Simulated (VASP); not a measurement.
# Gap, carriers and strain in K2Se (Fm-3m), part 3 of 8

The runs below take K2Se at its given cell and follow the band edges through several levels. The start is a cell from a database of measured crystal structures.

VASP 6.6.1, plane waves and PAW; the level of theory is named at each step.

So far, least gap on mesh and path (eV): step 3 (bands on a dense mesh, LDA) 1.90; step 5 (bands with spin-orbit coupling, LDA, spin-orbit coupling) 1.81.

**6. Effective masses with spin-orbit coupling**

Level of this step: LDA, spin-orbit coupling; plane waves and PAW (K_sv, Se) (VASP).

The masses are taken again with the coupling, at the edges of the step before.

Contents of INCAR:

```
SYSTEM = K2Se
PREC = Accurate
ENCUT = 400
EDIFF = 1E-08
NELM = 100
ISMEAR = 0
SIGMA = 0.02
LREAL = .FALSE.
ALGO = Normal
GGA = CA
LNONCOLLINEAR = .TRUE.
MAGMOM = 0 0 0 0 0 0 0 0 0
NBANDS = 36
GGA_COMPAT = .FALSE.
LASPH = .TRUE.
LSORBIT = .TRUE.
LORBIT = 11
LWAVE = .FALSE.
LCHARG = .FALSE.
KPAR = 4
```

Contents of POSCAR:

```
K2Se
1.0
    0.0000000000      3.8380000000      3.8380000000
    3.8380000000      0.0000000000      3.8380000000
    3.8380000000      3.8380000000      0.0000000000
K Se
2 1
Direct
    0.2500000000      0.2500000000      0.2500000000
    0.7500000000      0.7500000000      0.7500000000
    0.0000000000      0.0000000000      0.0000000000
```

Contents of KPOINTS:

```
Automatic mesh
0
Gamma
6 6 6
0 0 0
```

Contents of KPOINTS_OPT:

```
points round the band edges
26
Reciprocal
  0.5000000000   0.5000000000   0.0000000000 1
  0.0000000000   0.0000000000   0.0000000000 1
  0.5000000000   0.4951133066  -0.0048866934 1
  0.5000000000   0.5048866934   0.0048866934 1
  0.4951133066   0.5000000000  -0.0048866934 1
  0.5048866934   0.5000000000   0.0048866934 1
  0.4951133066   0.4951133066   0.0000000000 1
  0.5048866934   0.5048866934   0.0000000000 1
  0.5000000000   0.4816748999  -0.0183251001 1
  0.5000000000   0.5183251001   0.0183251001 1
  0.4816748999   0.5000000000  -0.0183251001 1
  0.5183251001   0.5000000000   0.0183251001 1
  0.4816748999   0.4816748999   0.0000000000 1
  0.5183251001   0.5183251001   0.0000000000 1
  0.0000000000  -0.0048866934  -0.0048866934 1
  0.0000000000   0.0048866934   0.0048866934 1
 -0.0048866934   0.0000000000  -0.0048866934 1
  0.0048866934   0.0000000000   0.0048866934 1
 -0.0048866934  -0.0048866934   0.0000000000 1
  0.0048866934   0.0048866934   0.0000000000 1
  0.0000000000  -0.0183251001  -0.0183251001 1
  0.0000000000   0.0183251001   0.0183251001 1
 -0.0183251001   0.0000000000  -0.0183251001 1
  0.0183251001   0.0000000000   0.0183251001 1
 -0.0183251001  -0.0183251001   0.0000000000 1
  0.0183251001   0.0183251001   0.0000000000 1
```

Potentials, in the order of the species: K_sv and Se (LDA family, release 64).

Command:

```console
> mpirun -np 4 vasp_ncl
```

Output:

```text
[... set-up lines as in an earlier step ...]
 entering main loop
       N       E                     dE             d eps       ncg     rms          rms(c)
[... 12 cycles as in an earlier step ...]
DAV:  13    -0.989003080615E+01   -0.10585E-04   -0.19361E-05  1508   0.173E-02    0.260E-02
DAV:  14    -0.989004191615E+01   -0.11110E-04   -0.75898E-06  1304   0.127E-02    0.639E-03
DAV:  15    -0.989004196183E+01   -0.45686E-07   -0.18237E-07  1504   0.295E-03    0.417E-03
DAV:  16    -0.989004190409E+01    0.57740E-07   -0.27361E-07  1472   0.392E-03    0.980E-04
DAV:  17    -0.989004190880E+01   -0.47050E-08   -0.33504E-08  1408   0.983E-04
   1 F= -.98900419E+01 E0= -.98900419E+01  d E =-.216627E-26  mag=     0.0000     0.0000     0.0000
 Start KPOINTS_OPT (optional k-point list driver)
k-point batch [1-16\26]
       N       E                     dE             ncg
DAV:   1    -0.245893954688E+04   -0.96392E+04     1160
DAV:   2    -0.474690861389E+04   -0.22880E+04     1336
DAV:   3    -0.494817687722E+04   -0.20127E+03     1784
DAV:   4    -0.495919665977E+04   -0.11020E+02     1904
DAV:   5    -0.495952962115E+04   -0.33296E+00     1684
DAV:   6    -0.495953325873E+04   -0.36376E-02     1776
DAV:   7    -0.495953334704E+04   -0.88302E-04     1740
DAV:   8    -0.495953334854E+04   -0.15060E-05     1732
DAV:   9    -0.495953334858E+04   -0.42773E-07     1544
DAV:  10    -0.495953334859E+04   -0.18017E-08     1156
k-point batch [17-26\26]
       N       E                     dE             ncg
DAV:   1     0.628001497123E+03   -0.15990E+04      720
DAV:   2    -0.840728687723E+03   -0.14687E+04      836
DAV:   3    -0.966397290949E+03   -0.12567E+03     1128
DAV:   4    -0.971709373912E+03   -0.53121E+01     1040
DAV:   5    -0.971945809607E+03   -0.23644E+00     1104
DAV:   6    -0.971949076023E+03   -0.32664E-02     1236
DAV:   7    -0.971949138289E+03   -0.62266E-04     1032
DAV:   8    -0.971949142696E+03   -0.44070E-05     1080
DAV:   9    -0.971949142763E+03   -0.66568E-07      904
DAV:  10    -0.971949142770E+03   -0.78221E-08      736
```

Run time: 81 s. Hardware: 4 MPI ranks of AMD EPYC 7R43, shared host; peak memory 1.4 GiB; 5.3 min of CPU time.

Parts of OUTCAR (step 6):

```text
   NELECT =      24.0000    total number of electrons

 E-fermi :  -0.6303

 k-point     1 :       0.0000    0.0000    0.0000
  band No.  band energies     occupation
    ...
     20      -1.2115      1.00000
     21      -0.9143      1.00000
     22      -0.9143      1.00000
     23      -0.9143      1.00000
     24      -0.9143      1.00000
     25       1.0350      0.00000
     26       1.0350      0.00000
     27       4.2789      0.00000
     28       4.2789      0.00000
     29       4.2789      0.00000
    ...

  Total       -1.0093385     -1.0093385     -1.0093385      0.0000000      0.0000000      0.0000000
  in kB      -14.3021896    -14.3021896    -14.3021896      0.0000000      0.0000000      0.0000000
  external PRESSURE =     -14.3021896 kB  Pullay stress =       0.0000000 kB

 POSITION                                       TOTAL-FORCE (eV/Angst)
 -----------------------------------------------------------------------------------
      1.91900      1.91900      1.91900        -0.000000      0.000000      0.000000
      5.75700      5.75700      5.75700        -0.000000      0.000000     -0.000000
      0.00000      0.00000      0.00000         0.000000     -0.000000     -0.000000
 -----------------------------------------------------------------------------------
    total drift:                                0.000000      0.000000      0.000000

  FREE ENERGIE OF THE ION-ELECTRON SYSTEM (eV)
  ---------------------------------------------------
  free  energy   TOTEN  =        -9.8900419088 eV

  energy  without entropy=       -9.8900419088  energy(sigma->0) =       -9.89004191

 Spin-Orbit-Coupling matrix elements
 Ion:    1  E_soc:     -0.0088728
 Ion:    2  E_soc:     -0.0088728
 Ion:    3  E_soc:     -0.0401321

 magnetization (x)
# of ion       s       p       d       tot
------------------------------------------
    1       -0.000  -0.000   0.000  -0.000
    2       -0.000  -0.000   0.000  -0.000
    3       -0.000   0.000   0.000  -0.000
--------------------------------------------------
tot         -0.000  -0.000   0.000  -0.000

 magnetization (y)
# of ion       s       p       d       tot
------------------------------------------
    1        0.000   0.000   0.000   0.000
    2        0.000  -0.000   0.000  -0.000
    3        0.000   0.000  -0.000   0.000
--------------------------------------------------
tot          0.000  -0.000  -0.000  -0.000

 magnetization (z)
# of ion       s       p       d       tot
------------------------------------------
    1        0.000  -0.000   0.000  -0.000
    2        0.000  -0.000   0.000  -0.000
    3        0.000   0.000  -0.000   0.000
--------------------------------------------------
tot          0.000  -0.000  -0.000  -0.000

[... 8 parts as in an earlier step ...]

[... 9 further parts left out ...]
```

Numbers from this step:

```
SCF cycles   : 17
Fermi energy : -0.6303 eV
pressure     : -1.430 GPa
```

The spin moment in the PAW sphere vanishes on all atoms.

On-site spin-orbit energy by atom:

```
atom  on-site spin-orbit energy (eV)
  K1                         -0.0089
  K2                         -0.0089
 Se3                         -0.0401
```

Central differences; holes have negative curvature. Effective masses along the Cartesian axes:

```
edge  band from the gap  direction  step (Å⁻¹)  mass (electron masses)
 VBM                 -1          x       0.008                  -2.013
 VBM                 -2          x       0.008                  -2.013
 VBM                 -1          y       0.008                  -2.013
 VBM                 -2          y       0.008                  -2.013
 VBM                 -1          z       0.008                  -8.188
 VBM                 -2          z       0.008                  -8.188
 VBM                 -1          x        0.03                  -2.026
 VBM                 -2          x        0.03                  -2.026
 VBM                 -1          y        0.03                  -2.026
 VBM                 -2          y        0.03                  -2.026
 VBM                 -1          z        0.03                   -8.19
 VBM                 -2          z        0.03                   -8.19
 CBM                  1          x       0.008                  0.3001
 CBM                  2          x       0.008                  0.3001
 CBM                  1          y       0.008                  0.3001
 CBM                  2          y       0.008                  0.3001
 CBM                  1          z       0.008                  0.3001
 CBM                  2          z       0.008                  0.3001
 CBM                  1          x        0.03                  0.3014
 CBM                  2          x        0.03                  0.3014
 CBM                  1          y        0.03                  0.3014
 CBM                  2          y        0.03                  0.3014
 CBM                  1          z        0.03                  0.3014
 CBM                  2          z        0.03                  0.3014
```

(Part 3 of 8 ends here.)

[Lines on the potential files, build, host, timing and source positions are cut from VASP's logs without a mark.]

[Logs are printed without paths, hosts, clocks, repeated set-up lines and the standing remarks that a program may print on its own settings, such as how far it seeks lower states.]

[Hosts, paths, dates, database ids (printed as entryN), source tags and the programs' standing remarks are cut or masked in the printed files.]

[In band tables of VASP the shares of atoms and orbitals are scaled to a sum of 1 inside the atoms' spheres.]

[Gaps and slopes under strain along one axis are those of the sampled path and mesh points; where strain splits equal valleys, another of them can be the edge.]
